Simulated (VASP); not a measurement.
# SrSi3 (Pm-3m) in VASP: notebook

Runs on SrSi3. Level: PBE. Tasks: single point.

Everything below comes from runs of VASP 6.6.1. Logs are shortened: lines on timing, memory, paths and dates and some standing lists are left out, and cuts for length are marked.

### 1 The cell of the first run

It takes space group Pm-3m (No. 221, cubic). The conventional cell has a = 4.498 Å, b = 4.498 Å, c = 4.498 Å, α = 90.00°, β = 90.00°, γ = 90.00°. Sr (site symmetry m-3m) has 12 Si at 3.18 Å as nearest neighbours. Si (site symmetry 4/mmm) has 4 Sr at 3.18 Å and 8 Si at 3.18 Å as nearest neighbours.

The cell comes from a database or a generator and needn't be the stable form of this composition.

### 2 Single point, PBE (Pb replaced by Si, lengths x 0.900, strained and moved within the space group)

Contents of INCAR:

```
SYSTEM = SrSi3
PREC     = Accurate       ! precision mode
ENCUT    = 520            ! plane-wave cutoff, eV
EDIFF    = 1E-6           ! SCF threshold, eV
ISMEAR   = 0              ! smearing method
SIGMA    = 0.1            ! smearing width, eV
LREAL    = .False.        ! projectors in reciprocal space
LASPH    = .True.         ! aspherical terms in the spheres
NELM     = 100            ! most SCF steps
ALGO     = Normal         ! electronic algorithm
ISIF     = 2              ! what is computed and relaxed
LWAVE    = .False.        ! write WAVECAR
LCHARG   = .False.        ! write CHGCAR
GGA      = PE             ! functional
NBANDS   = 19             ! bands
```

Contents of KPOINTS:

```
regular mesh
0
Gamma
  4 4 4
  0 0 0
```

Contents of POSCAR:

```
SrSi3
1.0
    4.4981943050      0.0000000000      0.0000000000
    0.0000000000      4.4981943050      0.0000000000
    0.0000000000      0.0000000000      4.4981943050
Sr Si
1 3
Direct
    0.0000000000      0.0000000000      0.0000000000
    0.0000000000      0.5000000000      0.5000000000
    0.5000000000      0.0000000000      0.5000000000
    0.5000000000      0.5000000000      0.0000000000
```

Potentials or basis: VASP PAW PBE potentials, release 64 (Sr_sv, Si).

Run with:

```console
$ cat potpaw_PBE.64/Sr_sv/POTCAR potpaw_PBE.64/Si/POTCAR > POTCAR
$ mpirun -np 1 vasp_std > vasp.out
```

OUTCAR:

```text
SYSTEM = SrSi3
   PREC = Accurate
   ENCUT = 520
   EDIFF = 1E-6
   ISMEAR = 0
   LREAL = .False.
   LASPH = .True.
   NELM = 100
   ISIF = 2
   GGA = PE

 ion  position               nearest neighbor table
   1  0.000  0.000  0.000-   2 3.18   3 3.18   4 3.18   2 3.18   3 3.18   2 3.18   4 3.18   2 3.18
                             3 3.18   4 3.18   3 3.18   4 3.18
   2  0.000  0.500  0.500-   1 3.18   1 3.18   1 3.18   1 3.18
   3  0.500  0.000  0.500-   1 3.18   1 3.18   1 3.18   1 3.18
   4  0.500  0.500  0.000-   1 3.18   1 3.18   1 3.18   1 3.18

  LATTYP: Found a simple cubic cell.
 ALAT       =     4.4981943050

  Lattice vectors:

 A1 = (   4.4981943050,   0.0000000000,   0.0000000000)
 A2 = (   0.0000000000,   4.4981943050,   0.0000000000)
 A3 = (   0.0000000000,   0.0000000000,   4.4981943050)

Analysis of symmetry for initial positions (statically):
=====================================================================
 Subroutine PRICEL returns:
 Original cell was already a primitive cell.

 Routine SETGRP: Setting up the symmetry group for a
 simple cubic supercell.

 Subroutine GETGRP returns: Found 48 space group operations
 (whereof 48 operations were pure point group operations)
 out of a pool of 48 trial point group operations.

The static configuration has the point symmetry O_h .

Analysis of symmetry for dynamics (positions and initial velocities):
=====================================================================
 Subroutine PRICEL returns:
 Original cell was already a primitive cell.

 Routine SETGRP: Setting up the symmetry group for a
 simple cubic supercell.

 Subroutine GETGRP returns: Found 48 space group operations
 (whereof 48 operations were pure point group operations)
 out of a pool of 48 trial point group operations.

The dynamic configuration has the point symmetry O_h .

 Subroutine INISYM returns: Found 48 space group operations
 (whereof 48 operations are pure point group operations),
 and found     1 'primitive' translations

----------------------------------------------------------------------------------------

                                     Primitive cell

  volume of cell :      91.0153

  direct lattice vectors                    reciprocal lattice vectors
     4.498194305  0.000000000  0.000000000     0.222311428  0.000000000  0.000000000
     0.000000000  4.498194305  0.000000000     0.000000000  0.222311428  0.000000000
     0.000000000  0.000000000  4.498194305     0.000000000  0.000000000  0.222311428

  length of vectors
     4.498194305  4.498194305  4.498194305     0.222311428  0.222311428  0.222311428

  position of ions in fractional coordinates (direct lattice)
     0.000000000  0.000000000  0.000000000
     0.000000000  0.500000000  0.500000000
     0.500000000  0.000000000  0.500000000
     0.500000000  0.500000000  0.000000000

  ion indices of the primitive-cell ions
   primitive index   ion index
                 1           1
                 2           2
                 3           3
                 4           4

----------------------------------------------------------------------------------------

 KPOINTS: regular mesh

Automatic generation of k-mesh.
 Grid dimensions read from file:
 generate k-points for:    4    4    4

 Generating k-lattice:

  Cartesian coordinates                     Fractional coordinates (reciprocal lattice)
     0.055577857  0.000000000  0.000000000     0.250000000  0.000000000  0.000000000
     0.000000000  0.055577857  0.000000000     0.000000000  0.250000000  0.000000000
     0.000000000  0.000000000  0.055577857     0.000000000  0.000000000  0.250000000

  Length of vectors
     0.055577857  0.055577857  0.055577857

  Shift w.r.t. Gamma in fractional coordinates (k-lattice)
     0.000000000  0.000000000  0.000000000

 Subroutine IBZKPT returns following result:
 ===========================================

 Found     10 irreducible k-points:

 Following reciprocal coordinates:
            Coordinates               Weight
  0.000000  0.000000  0.000000      1.000000
  0.250000  0.000000  0.000000      6.000000
  0.500000  0.000000  0.000000      3.000000
  0.250000  0.250000  0.000000     12.000000
  0.500000  0.250000  0.000000     12.000000
  0.500000  0.500000  0.000000      3.000000
  0.250000  0.250000  0.250000      8.000000
  0.500000  0.250000  0.250000     12.000000
  0.500000  0.500000  0.250000      6.000000
  0.500000  0.500000  0.500000      1.000000
   k-points           NKPTS =     10   k-points in BZ     NKDIM =     10   number of bands    NBANDS=     19
   number of dos      NEDOS =    301   number of ions     NIONS =      4
   total plane-waves  NPLWV =  46656
   dimension x,y,z NGX =    36 NGY =   36 NGZ =   36
   dimension x,y,z NGXF=    72 NGYF=   72 NGZF=   72
   ions per type =               1   3
   NGX,Y,Z   is equivalent  to a cutoff of  13.31, 13.31, 13.31 a.u.
   NGXF,Y,Z  is equivalent  to a cutoff of  26.61, 26.61, 26.61 a.u.
 SYSTEM =  SrSi3
   PREC   = accura    normal or accurate (medium, high low for compatibility)
   ISTART =      0    job   : 0-new  1-cont  2-samecut
   ICHARG =      2    charge: 1-file 2-atom 10-const
   ISPIN  =      1    spin polarized calculation?
   LNONCOLLINEAR =      F non collinear calculations
   LSORBIT =      F    spin-orbit coupling
   LASPH  =      T    aspherical Exc in radial PAW
   ENCUT  =  520.0 eV  38.22 Ry    6.18 a.u.   8.36  8.36  8.36*2*pi/ulx,y,z
   NELM   =    100;   NELMIN=  2; NELMDL= -5     # of ELM steps
   EDIFF  = 0.1E-05   stopping-criterion for ELM
   LREAL  =      F    real-space projection
   EDIFFG = 0.1E-04   stopping-criterion for IOM
   NSW    =      0    number of steps for IOM
   IBRION =     -1    ionic relax: 0-MD 1-quasi-New 2-CG
   NFREE  =      0    steps in history (QN), initial steepest desc. (CG)
   ISIF   =      2    stress and relaxation
   ISYM   =      2    0-nonsym 1-usesym 2-fastsym
   POTIM  = 0.5000    time-step for ionic-motion
   TEBEG  =    0.0;   TEEND  =   0.0 temperature during run
   PSTRESS=    0.0 pullay stress
   NELECT =      22.0000    total number of electrons
   NUPDOWN=      -1.0000    fix difference up-down
   EMIN   =  10.00;   EMAX   =-10.00  energy-range for DOS
   EFERMI =   0.00;   METHOD = LEGACY
   ISMEAR =     0;   SIGMA  =   0.10  broadening in eV -4-tet -1-fermi 0-gaus
   EFERMI_NEDOS =   21; number of points for ismear=-14 and -15
   IALGO  =     38    algorithm
   IMIX   =      4    mixing-type and parameters
     AMIX     =   0.40;   BMIX     =  1.00
     AMIX_MAG =   1.60;   BMIX_MAG =  1.00
  volume/ion in A,a.u.               =      22.75       153.55
  Fermi-wavevector in a.u.,A,eV,Ry     =   1.019790  1.927124 14.149680  1.039972
  Thomas-Fermi vector in A             =   2.153324
   LORBIT       =      0    0 simple, 1 ext, 2 COOP (PROOUT), +10 PAW based schemes
   GGA     = PE    functional components
   LHFCALC =     F    Hartree Fock is set to
   AEXX    =    0.0000 exact exchange contribution
   IVDW    =     0    specifies the selected vdW correction
   LEPSILON=     F    determine dielectric tensor
   LRPA    =     F    only Hartree local field effects (RPA)
 non-spin polarized calculation
 Gauss-broadening in eV      SIGMA  =   0.10
  energy-cutoff  :      520.00
  volume of cell :       91.02
 maximum number of plane-waves:      2469
 NGX is ok and might be reduce to    36
   NGX = 17   NGY = 17   NGZ = 17

 number of electron      22.0000001 magnetization

 Free energy of the ion-electron system (eV)
  ---------------------------------------------------
  ext. energy  EPLUGINS =         0.00000000
  ---------------------------------------------------
  free energy    TOTEN  =       -16.71784195 eV

  energy without entropy =      -16.69467692  energy(sigma->0) =      -16.70625943

 E-fermi :   5.0284     XC(G=0):  -9.7128

 val. band max:        4.9823562027   @ k =   0.2500   0.2500   0.0000
 cond. band min:       5.0751895295   @ k =   0.5000   0.0000   0.0000
 fundamental gap:      0.0928333268
 Fermi energy:         5.0283792585

 k-point     1 :       0.0000    0.0000    0.0000
  band No.  band energies     occupation
      1     -29.4222      2.00000
      2     -11.5590      2.00000
      3     -11.5590      2.00000
      4     -11.5590      2.00000
      5      -5.0450      2.00000
      6      -0.0265      2.00000
[... 11 lines left out ...]
     18       8.4488      0.00000
     19       8.4488      0.00000

 k-point     2 :       0.2500    0.0000    0.0000
  band No.  band energies     occupation
      1     -29.4204      2.00000
      2     -11.6372      2.00000
      3     -11.5516      2.00000
      4     -11.5516      2.00000
      5      -4.5587      2.00000
      6      -1.2888      2.00000
[... 11 lines left out ...]
     18       8.8603      0.00000
     19       9.7877      0.00000

 k-point     3 :       0.5000    0.0000    0.0000
  band No.  band energies     occupation
      1     -29.4186      2.00000
      2     -11.7124      2.00000
      3     -11.5441      2.00000
      4     -11.5441      2.00000
      5      -3.5371      2.00000
      6      -2.8113      2.00000
[... 11 lines left out ...]
     18      10.1014      0.00000
     19      11.4792      0.00000

 k-point     4 :       0.2500    0.2500    0.0000
  band No.  band energies     occupation
      1     -29.4186      2.00000
      2     -11.6306      2.00000
      3     -11.6174      2.00000
      4     -11.5444      2.00000
      5      -4.1244      2.00000
      6      -1.2209      2.00000
[... 99 lines left out ...]
     18      10.4093      0.00000
     19      11.0521      0.00000

 k-point     9 :       0.5000    0.5000    0.2500
  band No.  band energies     occupation
      1     -29.4135      2.00000
      2     -11.6598      2.00000
      3     -11.6598      2.00000
      4     -11.5878      2.00000
      5      -2.3332      2.00000
      6      -1.8526      2.00000
[... 11 lines left out ...]
     18      10.5545      0.00000
     19      10.9837      0.00000

 k-point    10 :       0.5000    0.5000    0.5000
  band No.  band energies     occupation
      1     -29.4118      2.00000
      2     -11.6440      2.00000
      3     -11.6440      2.00000
      4     -11.6440      2.00000
      5      -1.8515      2.00000
      6      -1.8515      2.00000
[... 11 lines left out ...]
     18      10.6007      0.00000
     19      10.6007      0.00000

------------------------ aborting loop because EDIFF is reached ----------------------------------------

  FORCE on cell =-STRESS in cart. coord.  units (eV):
  Direction    XX          YY          ZZ          XY          YZ          ZX
  --------------------------------------------------------------------------------------
  -------------------------------------------------------------------------------------
  Total       -3.6634961     -3.6634961     -3.6634961     -0.0000000     -0.0000000      0.0000000
  in kB      -64.4898970    -64.4898970    -64.4898970     -0.0000000     -0.0000000      0.0000000
  external PRESSURE =     -64.4898970 kB  Pullay stress =       0.0000000 kB

 VOLUME and BASIS-vectors are now :
 -----------------------------------------------------------------------------
  energy-cutoff  :      520.00
  volume of cell :       91.02
      direct lattice vectors                 reciprocal lattice vectors
     4.498194305  0.000000000  0.000000000     0.222311428  0.000000000  0.000000000
     0.000000000  4.498194305  0.000000000     0.000000000  0.222311428  0.000000000
     0.000000000  0.000000000  4.498194305     0.000000000  0.000000000  0.222311428

 POSITION                                       TOTAL-FORCE (eV/Angst)
 -----------------------------------------------------------------------------------
      0.00000      0.00000      0.00000         0.000000      0.000000      0.000000
      0.00000      2.24910      2.24910         0.000000      0.000000      0.000000
      2.24910      0.00000      2.24910         0.000000      0.000000      0.000000
      2.24910      2.24910      0.00000         0.000000      0.000000      0.000000
 -----------------------------------------------------------------------------------
    total drift:                                0.000000     -0.000000      0.000000

  FREE ENERGIE OF THE ION-ELECTRON SYSTEM (eV)
  ---------------------------------------------------
  free  energy   TOTEN  =       -16.7178419489 eV

  energy  without entropy=      -16.6946769187  energy(sigma->0) =      -16.70625943
```

It took 9 s on 1 thread of Intel Xeon Platinum 8488C (Sapphire Rapids), shared host; peak memory 0.2 GiB.

Results:

```
Free energy            : -16.7178 eV
Pressure               : -6.4 GPa
Band gap on the k mesh : none (metal or under the smearing width)
```

(Continued in part 2 of 2.)
